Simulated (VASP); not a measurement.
# BW2 (I4/mcm) in VASP: notebook

The runs below take BW2 through single point, with PBEsol.

Everything below comes from runs of VASP 6.6.1. Logs are shortened: lines on timing, memory, paths and dates and some standing lists are left out, and cuts for length are marked.

## Step 1: The cell of the first run

Symmetry: I4/mcm, No. 140, tetragonal system. Conventional cell: a = 5.536 Å, b = 5.536 Å, c = 4.751 Å, α = 90.00°, β = 90.00°, γ = 90.00°. Within 3.1 Å of B (site symmetry 422) lie 8 W at 2.37 Å and 2 B at 2.38 Å. W (site symmetry m2m) has 4 B at 2.37 Å and 11 W at 2.66 to 3.03 Å within 3.1 Å.

## Step 2: Single point, PBEsol

Contents of INCAR:

```
SYSTEM = BW2
ALGO = Fast
EDIFF = 1E-6
ENCUT = 520
GGA = PS
ISIF = 2
ISMEAR = 0
LASPH = .True.
LCHARG = .True.
LELF = .True.
LREAL = .False.
LVHAR = .True.
LWAVE = .False.
NBANDS = 40
NELM = 100
PREC = Accurate
SIGMA = 0.1
```

Contents of KPOINTS:

```
k-points
0
Gamma
  10 10 10
  0 0 0
```

Contents of POSCAR:

```
BW2
1.0
   -2.7681225219      2.7681225219      2.3753482241
    2.7681225219     -2.7681225219      2.3753482241
    2.7681225219      2.7681225219     -2.3753482241
B W
2 4
Direct
    0.2500000000      0.2500000000      0.0000000000
    0.7500000000      0.7500000000      0.0000000000
    0.6699262554      0.1699262554      0.8398525108
    0.1699262554      0.3300737446      0.5000000000
    0.3300737446      0.8300737446      0.1601474892
    0.8300737446      0.6699262554      0.5000000000
```

Potentials or basis: VASP PAW PBE potentials, release 64 (B, W_sv).

The run is started by

```
cat potpaw_PBE.64/B/POTCAR potpaw_PBE.64/W_sv/POTCAR > POTCAR
mpirun -np 1 vasp_std > vasp.out
```

OUTCAR:

```text
SYSTEM = BW2
   EDIFF = 1E-6
   ENCUT = 520
   GGA = PS
   ISIF = 2
   ISMEAR = 0
   LASPH = .True.
   LREAL = .False.
   NELM = 100
   PREC = Accurate

 ion  position               nearest neighbor table
   1  0.250  0.250  0.000-   6 2.37   5 2.37   3 2.37   4 2.37   5 2.37   4 2.37   6 2.37   3 2.37

   2  0.750  0.750  0.000-   5 2.37   4 2.37   3 2.37   5 2.37   6 2.37   6 2.37   3 2.37   4 2.37

   3  0.670  0.170  0.840-   1 2.37   2 2.37   1 2.37   2 2.37   5 2.66   5 2.69   5 2.69   4 2.91
                             6 2.91   6 2.91   4 2.91   6 3.03   4 3.03   4 3.03   6 3.03
   4  0.170  0.330  0.500-   2 2.37   1 2.37   1 2.37   2 2.37   6 2.66   6 2.69   6 2.69   5 2.91
                             5 2.91   3 2.91   3 2.91   3 3.03   3 3.03   5 3.03   5 3.03
   5  0.330  0.830  0.160-   1 2.37   2 2.37   1 2.37   2 2.37   3 2.66   3 2.69   3 2.69   4 2.91
                             6 2.91   6 2.91   4 2.91   4 3.03   6 3.03   4 3.03   6 3.03
   6  0.830  0.670  0.500-   1 2.37   2 2.37   2 2.37   1 2.37   4 2.66   4 2.69   4 2.69   3 2.91
                             5 2.91   5 2.91   3 2.91   3 3.03   3 3.03   5 3.03   5 3.03

  LATTYP: Found a body centered tetragonal cell.
 ALAT       =     5.5362450438
 C/A-ratio  =     0.8581080517

  Lattice vectors:

 A1 = (  -2.7681225219,   2.7681225219,   2.3753482241)
 A2 = (   2.7681225219,  -2.7681225219,   2.3753482241)
 A3 = (   2.7681225219,   2.7681225219,  -2.3753482241)

Analysis of symmetry for initial positions (statically):
=====================================================================
 Subroutine PRICEL returns:
 Original cell was already a primitive cell.

 Routine SETGRP: Setting up the symmetry group for a
 body centered tetragonal supercell.

 Subroutine GETGRP returns: Found 16 space group operations
 (whereof  8 operations were pure point group operations)
 out of a pool of 16 trial point group operations.

The static configuration has the point symmetry C_4h.
 The point group associated with its full space group is D_4h.

Analysis of symmetry for dynamics (positions and initial velocities):
=====================================================================
 Subroutine PRICEL returns:
 Original cell was already a primitive cell.

 Routine SETGRP: Setting up the symmetry group for a
 body centered tetragonal supercell.

 Subroutine GETGRP returns: Found 16 space group operations
 (whereof  8 operations were pure point group operations)
 out of a pool of 16 trial point group operations.

The dynamic configuration has the point symmetry C_4h.
 The point group associated with its full space group is D_4h.

 Subroutine INISYM returns: Found 16 space group operations
 (whereof  8 operations are pure point group operations),
 and found     1 'primitive' translations

----------------------------------------------------------------------------------------

                                     Primitive cell

  volume of cell :      72.8044

  direct lattice vectors                    reciprocal lattice vectors
    -2.768122522  2.768122522  2.375348224     0.000000000  0.180627843  0.210495453
     2.768122522 -2.768122522  2.375348224     0.180627843  0.000000000  0.210495453
     2.768122522  2.768122522 -2.375348224     0.180627843  0.180627843  0.000000000

  length of vectors
     4.579004671  4.579004671  4.579004671     0.277371147  0.277371147  0.255446345

  position of ions in fractional coordinates (direct lattice)
     0.250000000  0.250000000  0.000000000
     0.750000000  0.750000000  0.000000000
     0.669926255  0.169926255  0.839852511
     0.169926255  0.330073745  0.500000000
     0.330073745  0.830073745  0.160147489
     0.830073745  0.669926255  0.500000000

  ion indices of the primitive-cell ions
   primitive index   ion index
                 1           1
                 2           2
                 3           3
                 4           4
                 5           5
                 6           6

----------------------------------------------------------------------------------------

 KPOINTS: k-points

Automatic generation of k-mesh.
 Grid dimensions read from file:
 generate k-points for:   10   10   10

 Generating k-lattice:

  Cartesian coordinates                     Fractional coordinates (reciprocal lattice)
     0.000000000  0.018062784  0.021049545     0.100000000  0.000000000 -0.000000000
     0.018062784  0.000000000  0.021049545     0.000000000  0.100000000 -0.000000000
     0.018062784  0.018062784  0.000000000     0.000000000  0.000000000  0.100000000

  Length of vectors
     0.027737115  0.027737115  0.025544635

  Shift w.r.t. Gamma in fractional coordinates (k-lattice)
     0.000000000  0.000000000  0.000000000

 Subroutine IBZKPT returns following result:
 ===========================================

 Found    102 irreducible k-points:

 Following reciprocal coordinates:
            Coordinates               Weight
  0.000000  0.000000  0.000000      1.000000
  0.100000 -0.000000  0.000000      8.000000
  0.200000 -0.000000  0.000000      8.000000
  0.300000  0.000000  0.000000      8.000000
  0.400000  0.000000 -0.000000      8.000000
  0.500000 -0.000000  0.000000      4.000000
[... 16 lines left out ...]
  0.300000  0.300000  0.000000      8.000000
  0.400000  0.300000 -0.000000     16.000000
 [... further k-points ...]
   k-points           NKPTS =    102   k-points in BZ     NKDIM =    102   number of bands    NBANDS=     40
   number of dos      NEDOS =    301   number of ions     NIONS =      6
   total plane-waves  NPLWV =  46656
   dimension x,y,z NGX =    36 NGY =   36 NGZ =   36
   dimension x,y,z NGXF=    72 NGYF=   72 NGZF=   72
   ions per type =               2   4
   NGX,Y,Z   is equivalent  to a cutoff of  13.07, 13.07, 13.07 a.u.
   NGXF,Y,Z  is equivalent  to a cutoff of  26.14, 26.14, 26.14 a.u.
 SYSTEM =  BW2
   PREC   = accura    normal or accurate (medium, high low for compatibility)
   ISTART =      0    job   : 0-new  1-cont  2-samecut
   ICHARG =      2    charge: 1-file 2-atom 10-const
   ISPIN  =      1    spin polarized calculation?
   LNONCOLLINEAR =      F non collinear calculations
   LSORBIT =      F    spin-orbit coupling
   LASPH  =      T    aspherical Exc in radial PAW
   ENCUT  =  520.0 eV  38.22 Ry    6.18 a.u.   8.51  8.51  8.51*2*pi/ulx,y,z
   NELM   =    100;   NELMIN=  2; NELMDL= -5     # of ELM steps
   EDIFF  = 0.1E-05   stopping-criterion for ELM
   LREAL  =      F    real-space projection
   EDIFFG = 0.1E-04   stopping-criterion for IOM
   NSW    =      0    number of steps for IOM
   IBRION =     -1    ionic relax: 0-MD 1-quasi-New 2-CG
   NFREE  =      0    steps in history (QN), initial steepest desc. (CG)
   ISIF   =      2    stress and relaxation
   ISYM   =      2    0-nonsym 1-usesym 2-fastsym
   POTIM  = 0.5000    time-step for ionic-motion
   TEBEG  =    0.0;   TEEND  =   0.0 temperature during run
   PSTRESS=    0.0 pullay stress
   NELECT =      62.0000    total number of electrons
   NUPDOWN=      -1.0000    fix difference up-down
   EMIN   =  10.00;   EMAX   =-10.00  energy-range for DOS
   EFERMI =   0.00;   METHOD = LEGACY
   ISMEAR =     0;   SIGMA  =   0.10  broadening in eV -4-tet -1-fermi 0-gaus
   EFERMI_NEDOS =   21; number of points for ismear=-14 and -15
   IALGO  =     68    algorithm
   IMIX   =      4    mixing-type and parameters
     AMIX     =   0.40;   BMIX     =  1.00
     AMIX_MAG =   1.60;   BMIX_MAG =  1.00
  volume/ion in A,a.u.               =      12.13        81.88
  Fermi-wavevector in a.u.,A,eV,Ry     =   1.551742  2.932367 32.761499  2.407902
  Thomas-Fermi vector in A             =   2.656217
   LORBIT       =      0    0 simple, 1 ext, 2 COOP (PROOUT), +10 PAW based schemes
   GGA     = PS    functional components
   LHFCALC =     F    Hartree Fock is set to
   AEXX    =    0.0000 exact exchange contribution
   IVDW    =     0    specifies the selected vdW correction
   LEPSILON=     F    determine dielectric tensor
   LRPA    =     F    only Hartree local field effects (RPA)
 non-spin polarized calculation
 RMM-DIIS sequential band-by-band and
 Gauss-broadening in eV      SIGMA  =   0.10
  energy-cutoff  :      520.00
  volume of cell :       72.80
 maximum number of plane-waves:      1984
 NGX is ok and might be reduce to    36
   NGX = 17   NGY = 17   NGZ = 17

 number of electron      62.0000001 magnetization

 Free energy of the ion-electron system (eV)
  ---------------------------------------------------
  ext. energy  EPLUGINS =         0.00000000
  ---------------------------------------------------
  free energy    TOTEN  =       -71.09206729 eV

  energy without entropy =      -71.07413981  energy(sigma->0) =      -71.08310355

 E-fermi :  11.4967     XC(G=0): -13.8284

 val. band max:       11.4938758823   @ k =  -0.1000   0.1000   0.1000
 cond. band min:      11.5004724151   @ k =  -0.4000  -0.4000   0.3000
 fundamental gap:      0.0065965328
 Fermi energy:        11.4966959828

 k-point     1 :       0.0000    0.0000    0.0000
  band No.  band energies     occupation
      1     -62.6319      2.00000
      2     -62.5419      2.00000
      3     -62.4681      2.00000
      4     -62.4681      2.00000
      5     -27.2250      2.00000
      6     -27.1873      2.00000
[... 32 lines left out ...]
     39      17.1869      0.00000
     40      17.3354      0.00000

 k-point     2 :       0.1000   -0.0000    0.0000
  band No.  band energies     occupation
      1     -62.6277      2.00000
      2     -62.5412      2.00000
      3     -62.4711      2.00000
      4     -62.4702      2.00000
      5     -27.2488      2.00000
      6     -27.2136      2.00000
[... 32 lines left out ...]
     39      16.8361      0.00000
     40      17.5098      0.00000

 k-point     3 :       0.2000   -0.0000    0.0000
  band No.  band energies     occupation
      1     -62.6155      2.00000
      2     -62.5390      2.00000
      3     -62.4798      2.00000
      4     -62.4762      2.00000
      5     -27.2928      2.00000
      6     -27.2613      2.00000
[... 32 lines left out ...]
     39      16.2790      0.00000
     40      17.0276      0.00000

 k-point     4 :       0.3000    0.0000    0.0000
  band No.  band energies     occupation
      1     -62.5971      2.00000
      2     -62.5365      2.00000
      3     -62.4924      2.00000
      4     -62.4848      2.00000
      5     -27.3293      2.00000
      6     -27.3064      2.00000
[... 32 lines left out ...]
     39      15.9450      0.00000
     40      16.3835      0.00000
[... 772 lines left out ...]
     39      16.5362      0.00000
     40      16.8812      0.00000

 k-point    23 :       0.3000    0.3000    0.0000
  band No.  band energies     occupation
      1     -62.5551      2.00000
      2     -62.5417      2.00000
      3     -62.5187      2.00000
      4     -62.4956      2.00000
      5     -27.3723      2.00000
      6     -27.1690      2.00000
[... 32 lines left out ...]
     39      15.7395      0.00000
     40      15.9676      0.00000

 k-point    24 :       0.4000    0.3000   -0.0000
  band No.  band energies     occupation
      1     -62.5685      2.00000
      2     -62.5338      2.00000
      3     -62.5226      2.00000
      4     -62.4862      2.00000
      5     -27.3435      2.00000
      6     -27.2195      2.00000
[... 32 lines left out ...]
     39      15.4267      0.00000
     40      16.0340      0.00000

 [... further k-points ...]

------------------------ aborting loop because EDIFF is reached ----------------------------------------

  FORCE on cell =-STRESS in cart. coord.  units (eV):
  Direction    XX          YY          ZZ          XY          YZ          ZX
  --------------------------------------------------------------------------------------
  -------------------------------------------------------------------------------------
  Total        0.3282812      0.3282812      0.3199570      0.0000000      0.0000000      0.0000000
  in kB        7.2243498      7.2243498      7.0411624      0.0000000      0.0000000      0.0000000
  external PRESSURE =       7.1632873 kB  Pullay stress =       0.0000000 kB

 VOLUME and BASIS-vectors are now :
 -----------------------------------------------------------------------------
  energy-cutoff  :      520.00
  volume of cell :       72.80
      direct lattice vectors                 reciprocal lattice vectors
    -2.768122522  2.768122522  2.375348224     0.000000000  0.180627843  0.210495453
     2.768122522 -2.768122522  2.375348224     0.180627843  0.000000000  0.210495453
     2.768122522  2.768122522 -2.375348224     0.180627843  0.180627843  0.000000000

 POSITION                                       TOTAL-FORCE (eV/Angst)
 -----------------------------------------------------------------------------------
      0.00000      0.00000      1.18767         0.000000      0.000000      0.000000
      0.00000      0.00000      3.56302         0.000000      0.000000      0.000000
      0.94075      3.70888      0.00000        -0.000052     -0.000052      0.000000
      1.82737      0.94075      0.00000         0.000052     -0.000052      0.000000
      1.82737     -0.94075      2.37535         0.000052      0.000052     -0.000000
      0.94075      1.82737      2.37535        -0.000052      0.000052      0.000000
 -----------------------------------------------------------------------------------
    total drift:                                0.000000      0.000000     -0.000000

  FREE ENERGIE OF THE ION-ELECTRON SYSTEM (eV)
  ---------------------------------------------------
  free  energy   TOTEN  =       -71.0920672857 eV

  energy  without entropy=      -71.0741398053  energy(sigma->0) =      -71.08310355
```

It took 8.9 min on 1 thread of Intel Xeon 8259CL, shared host; peak memory 0.36 GiB.

Results:

```
Free energy            : -71.0921 eV
Pressure               : 0.7 GPa
Band gap on the k mesh : zero (bands 31 and 32 overlap by 0.93 eV)
```

Caveat: the PAW data sets were made with another functional, which shifts forces and pressure a little; spin-orbit coupling is left out, which moves the levels of the heavy elements.

## Step 3: Single point, PBEsol (12.50 Å³/atom)

This run uses another cell than the first one, of 12.50 Å³/atom.

Contents of INCAR:

```
SYSTEM = BW2
ALGO = Fast ; EDIFF = 1E-6
ENCUT = 520 ; GGA = PS
ISIF = 2 ; ISMEAR = 0
LASPH = .True. ; LCHARG = .True.
LELF = .True. ; LREAL = .False.
LVHAR = .True. ; LWAVE = .False.
NBANDS = 40 ; NELM = 100
PREC = Accurate ; SIGMA = 0.1
```

KPOINTS is that of step 2.

Contents of POSCAR:

```
BW2
1.0
   -2.7955674001      2.7955674001      2.3988063707
    2.7955674001     -2.7955674001      2.3988063707
    2.7955674001      2.7955674001     -2.3988063707
B W
2 4
Direct
    0.2500000000      0.2500000000      0.0000000000
    0.7500000000      0.7500000000      0.0000000000
    0.6701535141      0.1701535141      0.8403070282
    0.1701535141      0.3298464859      0.5000000000
    0.3298464859      0.8298464859      0.1596929718
    0.8298464859      0.6701535141      0.5000000000
```

Potentials or basis: VASP PAW PBE potentials, release 64 (B, W_sv).

The run is started by

```
cat potpaw_PBE.64/B/POTCAR potpaw_PBE.64/W_sv/POTCAR > POTCAR
mpirun -np 1 vasp_std > vasp.out
```

Wall time 4.2 min (1 thread of AMD EPYC 9R45 (Zen 5), shared host); peak memory 0.33 GiB.

Results (log left out):

```
Free energy            : -71.0348 eV
Pressure               : -9.1 GPa
Band gap on the k mesh : zero (bands 31 and 32 overlap by 0.89 eV)
```

Levels at points of the mesh, in eV from the Fermi level:
```csv
k point,band 29,band 30,band 31,band 32,band 33,band 34
"(0.00, 0.00, 0.00)",-1.55,-1.14,0.01,0.80,0.80,1.35
"(0.50, 0.00, 0.00)",-1.74,-1.74,0.29,0.29,1.90,1.90
"(0.50, 0.50, 0.00)",-1.23,-0.57,-0.48,0.32,0.35,0.63
"(0.50, 0.50, 0.50)",-1.85,-1.80,-1.07,0.01,0.01,0.25
```

Caveat: the cell stands under tension; the PAW data sets were made with another functional, which shifts forces and pressure a little; spin-orbit coupling is left out, which moves the levels of the heavy elements.
